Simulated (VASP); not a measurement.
# TlSn (P4mm) in VASP: single point with PBEsol

Aim: the single point of TlSn with PBEsol.

Program: VASP 6.6.1. These are calculated values, not measurements. Logs are shortened: lines on timing, memory, paths and dates and some standing lists are left out, and cuts for length are marked.

**1. The cell of the first run**

It takes space group P4mm (No. 99, tetragonal). The conventional cell has a = 3.990 Å, b = 3.990 Å, c = 3.780 Å, α = 90.00°, β = 90.00°, γ = 90.00°. Tl (site symmetry 4mm) has 4 Sn at 2.82 Å and 2 Tl at 3.78 Å within 3.8 Å. Sn (site symmetry 4mm) has 4 Tl at 2.82 Å and 2 Sn at 3.78 Å within 3.8 Å.

**2. Single point, PBEsol (C replaced by Sn, lengths x 1.171, strained)**

The input, INCAR:

```
SYSTEM = TlSn
PREC = Accurate
ENCUT = 520
EDIFF = 1E-7
ISMEAR = 0
SIGMA = 0.1
LREAL = .FALSE.
LASPH = .TRUE.
NELM = 100
ALGO = Normal
ISIF = 2
LWAVE = .FALSE.
LCHARG = .TRUE.
GGA = PS
LELF = .TRUE.
LVHAR = .TRUE.
NBANDS = 20
```

The input, KPOINTS:

```
Automatic mesh
0
G
  4 4 6
  0 0 0
```

The input, POSCAR:

```
TlSn
1.0
    3.9900072248      0.0000000000      0.0000000000
    0.0000000000      3.9900072248      0.0000000000
    0.0000000000      0.0000000000      3.7801194646
Tl Sn
1 1
Direct
    0.0000000000      0.0000000000      0.1274150000
    0.5000000000      0.5000000000      0.1625850000
```

Potentials or basis: VASP PAW PBE potentials, release 64 (Tl_d, Sn_d).

Started as:

```bash
> cat potpaw_PBE.64/Tl_d/POTCAR potpaw_PBE.64/Sn_d/POTCAR > POTCAR
> mpirun -np 1 vasp_std > vasp.out
```

OUTCAR:

```text
SYSTEM = TlSn
   PREC = Accurate
   ENCUT = 520
   EDIFF = 1E-7
   ISMEAR = 0
   LREAL = .FALSE.
   LASPH = .TRUE.
   NELM = 100
   ISIF = 2
   GGA = PS

 ion  position               nearest neighbor table
   1  0.000  0.000  0.127-   2 2.82   2 2.82   2 2.82   2 2.82
   2  0.500  0.500  0.163-   1 2.82   1 2.82   1 2.82   1 2.82

  LATTYP: Found a simple tetragonal cell.
 ALAT       =     3.9900072248
 C/A-ratio  =     0.9473966466

  Lattice vectors:

 A1 = (   3.9900072248,   0.0000000000,   0.0000000000)
 A2 = (   0.0000000000,   3.9900072248,   0.0000000000)
 A3 = (   0.0000000000,   0.0000000000,   3.7801194646)

Analysis of symmetry for initial positions (statically):
=====================================================================
 Subroutine PRICEL returns:
 Original cell was already a primitive cell.

 Routine SETGRP: Setting up the symmetry group for a
 simple tetragonal supercell.

 Subroutine GETGRP returns: Found  8 space group operations
 (whereof  8 operations were pure point group operations)
 out of a pool of 16 trial point group operations.

The static configuration has the point symmetry C_4v.

Analysis of symmetry for dynamics (positions and initial velocities):
=====================================================================
 Subroutine PRICEL returns:
 Original cell was already a primitive cell.

 Routine SETGRP: Setting up the symmetry group for a
 simple tetragonal supercell.

 Subroutine GETGRP returns: Found  8 space group operations
 (whereof  8 operations were pure point group operations)
 out of a pool of 16 trial point group operations.

The dynamic configuration has the point symmetry C_4v.

 Subroutine INISYM returns: Found  8 space group operations
 (whereof  8 operations are pure point group operations),
 and found     1 'primitive' translations

----------------------------------------------------------------------------------------

                                     Primitive cell

  volume of cell :      60.1801

  direct lattice vectors                    reciprocal lattice vectors
     3.990007225  0.000000000  0.000000000     0.250626113  0.000000000  0.000000000
     0.000000000  3.990007225  0.000000000     0.000000000  0.250626113  0.000000000
     0.000000000  0.000000000  3.780119465     0.000000000  0.000000000  0.264541904

  length of vectors
     3.990007225  3.990007225  3.780119465     0.250626113  0.250626113  0.264541904

  position of ions in fractional coordinates (direct lattice)
     0.000000000  0.000000000  0.127415000
     0.500000000  0.500000000  0.162585000

  ion indices of the primitive-cell ions
   primitive index   ion index
                 1           1
                 2           2

----------------------------------------------------------------------------------------

 KPOINTS: Automatic mesh

Automatic generation of k-mesh.
 Grid dimensions read from file:
 generate k-points for:    4    4    6

 Generating k-lattice:

  Cartesian coordinates                     Fractional coordinates (reciprocal lattice)
     0.062656528  0.000000000  0.000000000     0.250000000  0.000000000  0.000000000
     0.000000000  0.062656528  0.000000000     0.000000000  0.250000000  0.000000000
     0.000000000  0.000000000  0.044090317     0.000000000  0.000000000  0.166666667

  Length of vectors
     0.062656528  0.062656528  0.044090317

  Shift w.r.t. Gamma in fractional coordinates (k-lattice)
     0.000000000  0.000000000  0.000000000

 Subroutine IBZKPT returns following result:
 ===========================================

 Found     24 irreducible k-points:

 Following reciprocal coordinates:
            Coordinates               Weight
  0.000000  0.000000  0.000000      1.000000
  0.250000  0.000000  0.000000      4.000000
  0.500000  0.000000  0.000000      2.000000
  0.250000  0.250000  0.000000      4.000000
  0.500000  0.250000  0.000000      4.000000
  0.500000  0.500000  0.000000      1.000000
[... 16 lines left out ...]
  0.500000  0.250000  0.500000      4.000000
  0.500000  0.500000  0.500000      1.000000
   k-points           NKPTS =     24   k-points in BZ     NKDIM =     24   number of bands    NBANDS=     20
   number of dos      NEDOS =    301   number of ions     NIONS =      2
   total plane-waves  NPLWV =  25200
   dimension x,y,z NGX =    30 NGY =   30 NGZ =   28
   dimension x,y,z NGXF=    60 NGYF=   60 NGZF=   56
   ions per type =               1   1
   NGX,Y,Z   is equivalent  to a cutoff of  12.50, 12.50, 12.31 a.u.
   NGXF,Y,Z  is equivalent  to a cutoff of  25.00, 25.00, 24.63 a.u.
 SYSTEM =  TlSn
   PREC   = accura    normal or accurate (medium, high low for compatibility)
   ISTART =      0    job   : 0-new  1-cont  2-samecut
   ICHARG =      2    charge: 1-file 2-atom 10-const
   ISPIN  =      1    spin polarized calculation?
   LNONCOLLINEAR =      F non collinear calculations
   LSORBIT =      F    spin-orbit coupling
   LASPH  =      T    aspherical Exc in radial PAW
   ENCUT  =  520.0 eV  38.22 Ry    6.18 a.u.   7.42  7.42  7.03*2*pi/ulx,y,z
   NELM   =    100;   NELMIN=  2; NELMDL= -5     # of ELM steps
   EDIFF  = 0.1E-06   stopping-criterion for ELM
   LREAL  =      F    real-space projection
   EDIFFG = 0.1E-05   stopping-criterion for IOM
   NSW    =      0    number of steps for IOM
   IBRION =     -1    ionic relax: 0-MD 1-quasi-New 2-CG
   NFREE  =      0    steps in history (QN), initial steepest desc. (CG)
   ISIF   =      2    stress and relaxation
   ISYM   =      2    0-nonsym 1-usesym 2-fastsym
   POTIM  = 0.5000    time-step for ionic-motion
   TEBEG  =    0.0;   TEEND  =   0.0 temperature during run
   PSTRESS=    0.0 pullay stress
   NELECT =      27.0000    total number of electrons
   NUPDOWN=      -1.0000    fix difference up-down
   EMIN   =  10.00;   EMAX   =-10.00  energy-range for DOS
   EFERMI =   0.00;   METHOD = LEGACY
   ISMEAR =     0;   SIGMA  =   0.10  broadening in eV -4-tet -1-fermi 0-gaus
   EFERMI_NEDOS =   21; number of points for ismear=-14 and -15
   IALGO  =     38    algorithm
   IMIX   =      4    mixing-type and parameters
     AMIX     =   0.40;   BMIX     =  1.00
     AMIX_MAG =   1.60;   BMIX_MAG =  1.00
  volume/ion in A,a.u.               =      30.09       203.06
  Fermi-wavevector in a.u.,A,eV,Ry     =   1.253271  2.368339 21.370523  1.570689
  Thomas-Fermi vector in A             =   2.387132
   LORBIT       =      0    0 simple, 1 ext, 2 COOP (PROOUT), +10 PAW based schemes
   GGA     = PS    functional components
   LHFCALC =     F    Hartree Fock is set to
   AEXX    =    0.0000 exact exchange contribution
   IVDW    =     0    specifies the selected vdW correction
   LEPSILON=     F    determine dielectric tensor
   LRPA    =     F    only Hartree local field effects (RPA)
 non-spin polarized calculation
 Gauss-broadening in eV      SIGMA  =   0.10
  energy-cutoff  :      520.00
  volume of cell :       60.18
 maximum number of plane-waves:      1655
 NGX is ok and might be reduce to    30
   NGX = 15   NGY = 15   NGZ = 15

 number of electron      27.0000019 magnetization

 Free energy of the ion-electron system (eV)
  ---------------------------------------------------
  ext. energy  EPLUGINS =         0.00000000
  ---------------------------------------------------
  free energy    TOTEN  =        -5.90032471 eV

  energy without entropy =       -5.88852138  energy(sigma->0) =       -5.89442304

 E-fermi :   6.1458     XC(G=0):  -9.8783

 val. band max:        6.1426108830   @ k =   0.5000   0.2500   0.5000
 cond. band min:       6.1701505631   @ k =   0.2500   0.0000   0.1667
 fundamental gap:      0.0275396802
 Fermi energy:         6.1457842729

 k-point     1 :       0.0000    0.0000    0.0000
  band No.  band energies     occupation
      1     -15.2025      2.00000
      2     -15.1586      2.00000
      3     -15.1460      2.00000
      4     -15.0885      2.00000
      5     -15.0885      2.00000
      6      -5.9055      2.00000
[... 12 lines left out ...]
     19      15.3479      0.00000
     20      15.3872      0.00000

 k-point     2 :       0.2500    0.0000    0.0000
  band No.  band energies     occupation
      1     -15.1897      2.00000
      2     -15.1501      2.00000
      3     -15.1259      2.00000
      4     -15.0920      2.00000
      5     -15.0875      2.00000
      6      -5.7624      2.00000
[... 12 lines left out ...]
     19      13.4810      0.00000
     20      13.9850      0.00000

 k-point     3 :       0.5000    0.0000    0.0000
  band No.  band energies     occupation
      1     -15.1768      2.00000
      2     -15.1435      2.00000
      3     -15.1038      2.00000
      4     -15.0955      2.00000
      5     -15.0865      2.00000
      6      -5.7470      2.00000
[... 12 lines left out ...]
     19      12.7073      0.00000
     20      13.7482      0.00000

 k-point     4 :       0.2500    0.2500    0.0000
  band No.  band energies     occupation
      1     -15.1953      2.00000
      2     -15.1401      2.00000
      3     -15.1132      2.00000
      4     -15.0926      2.00000
      5     -15.0910      2.00000
      6      -5.7945      2.00000
[... 12 lines left out ...]
     19      14.4805      0.00000
     20      16.1334      0.00000

 k-point     5 :       0.5000    0.2500    0.0000
  band No.  band energies     occupation
      1     -15.1974      2.00000
      2     -15.1380      2.00000
      3     -15.0963      2.00000
      4     -15.0962      2.00000
      5     -15.0916      2.00000
      6      -5.9388      2.00000
[... 12 lines left out ...]
     19      14.7638      0.00000
     20      15.6647      0.00000

 k-point     6 :       0.5000    0.5000    0.0000
  band No.  band energies     occupation
      1     -15.2177      2.00000
      2     -15.1369      2.00000
      3     -15.0969      2.00000
      4     -15.0969      2.00000
      5     -15.0843      2.00000
      6      -6.0968      2.00000
[... 12 lines left out ...]
     19      15.1190      0.00000
     20      16.2743      0.00000

 k-point     7 :       0.0000    0.0000    0.1667
  band No.  band energies     occupation
      1     -15.2021      2.00000
      2     -15.1481      2.00000
      3     -15.1455      2.00000
      4     -15.0919      2.00000
      5     -15.0919      2.00000
      6      -5.8728      2.00000
[... 12 lines left out ...]
     19      15.5219      0.00000
     20      15.5219      0.00000
[... 277 lines left out ...]
 k-point    20 :       0.2500    0.0000    0.5000
  band No.  band energies     occupation
      1     -15.1883      2.00000
      2     -15.1295      2.00000
      3     -15.1066      2.00000
      4     -15.1012      2.00000
      5     -15.1006      2.00000
      6      -5.6462      2.00000
[... 12 lines left out ...]
     19      13.8196      0.00000
     20      14.5324      0.00000

 k-point    21 :       0.5000    0.0000    0.5000
  band No.  band energies     occupation
      1     -15.1753      2.00000
      2     -15.1193      2.00000
      3     -15.1108      2.00000
      4     -15.0995      2.00000
      5     -15.0824      2.00000
      6      -5.7322      2.00000
[... 12 lines left out ...]
     19      14.8857      0.00000
     20      14.9731      0.00000

 k-point    22 :       0.2500    0.2500    0.5000
  band No.  band energies     occupation
      1     -15.1930      2.00000
      2     -15.1118      2.00000
      3     -15.1068      2.00000
      4     -15.1052      2.00000
      5     -15.0972      2.00000
      6      -5.7535      2.00000
[... 12 lines left out ...]
     19      14.3804      0.00000
     20      15.9287      0.00000

 k-point    23 :       0.5000    0.2500    0.5000
  band No.  band energies     occupation
      1     -15.1956      2.00000
      2     -15.1113      2.00000
      3     -15.1059      2.00000
      4     -15.1028      2.00000
      5     -15.0861      2.00000
      6      -5.8872      2.00000
[... 12 lines left out ...]
     19      16.0645      0.00000
     20      17.0579      0.00000

 k-point    24 :       0.5000    0.5000    0.5000
  band No.  band energies     occupation
      1     -15.2155      2.00000
      2     -15.1119      2.00000
      3     -15.1119      2.00000
      4     -15.0928      2.00000
      5     -15.0834      2.00000
      6      -6.0219      2.00000
[... 12 lines left out ...]
     19      20.3292      0.00000
     20      20.3292      0.00000

------------------------ aborting loop because EDIFF is reached ----------------------------------------

  FORCE on cell =-STRESS in cart. coord.  units (eV):
  Direction    XX          YY          ZZ          XY          YZ          ZX
  --------------------------------------------------------------------------------------
  -------------------------------------------------------------------------------------
  Total        5.1641664      5.1641664     -2.5814082      0.0000000     -0.0000000      0.0000000
  in kB      137.4858243    137.4858243    -68.7249426      0.0000000     -0.0000000      0.0000000
  external PRESSURE =      68.7489020 kB  Pullay stress =       0.0000000 kB

 VOLUME and BASIS-vectors are now :
 -----------------------------------------------------------------------------
  energy-cutoff  :      520.00
  volume of cell :       60.18
      direct lattice vectors                 reciprocal lattice vectors
     3.990007225  0.000000000  0.000000000     0.250626113  0.000000000  0.000000000
     0.000000000  3.990007225  0.000000000     0.000000000  0.250626113  0.000000000
     0.000000000  0.000000000  3.780119465     0.000000000  0.000000000  0.264541904

 POSITION                                       TOTAL-FORCE (eV/Angst)
 -----------------------------------------------------------------------------------
      0.00000      0.00000      0.48164         0.000000      0.000000     -0.170386
      1.99500      1.99500      0.61459        -0.000000      0.000000      0.170386
 -----------------------------------------------------------------------------------
    total drift:                                0.000000      0.000000     -0.000321

  FREE ENERGIE OF THE ION-ELECTRON SYSTEM (eV)
  ---------------------------------------------------
  free  energy   TOTEN  =        -5.9003247088 eV

  energy  without entropy=       -5.8885213775  energy(sigma->0) =       -5.89442304
```

Wall time 11 s (1 thread of Intel Xeon 6975P-C (Granite Rapids), shared host); peak memory 0.17 GiB.

Results:

- Free energy: -5.9003 eV
- Pressure: 6.9 GPa
- Largest force: 0.170 eV/Å
- Band gap on the k mesh: zero (an odd number of electrons rules out a gap without spin polarisation)

Forces in eV/Å, atoms in the order of the input:
```
Tl   0.000  0.000 -0.170
Sn   0.000  0.000  0.170
```

Stress tensor (GPa, compression positive):
```
13.75  0.00  0.00
 0.00 13.75  0.00
 0.00  0.00 -6.87
```

Levels at points of the mesh, in eV from the Fermi level:
```tsv
k point	band 11	band 12	band 13	band 14	band 15	band 16	band 17	band 18
(0.00, 0.00, 0.00)	-10.33	-1.12	-0.55	-0.55	1.23	5.08	5.11	9.20
(0.50, 0.00, 0.00)	-8.14	-7.85	2.72	3.39	3.41	3.89	4.03	4.83
(0.50, 0.50, 0.00)	-5.89	-5.61	-3.94	-3.94	3.92	6.11	8.49	8.49
(0.00, 0.00, 0.50)	-9.11	-3.86	0.28	0.28	0.28	3.70	6.68	7.58
(0.50, 0.00, 0.50)	-7.14	-6.72	-1.44	-0.86	3.63	4.53	5.25	5.37
(0.50, 0.50, 0.50)	-4.73	-4.54	-3.03	-3.03	-0.70	0.57	3.79	3.79
```

Caveat: the k points lie up to 0.39 Å⁻¹ apart, too coarse for converged energies and pressures of a metal; the cell differs from its parent crystal (C replaced by Sn, lengths x 1.171, strained); the PAW data sets were made with another functional, which shifts forces and pressure a little; spin-orbit coupling is left out, which moves the levels of the heavy elements.
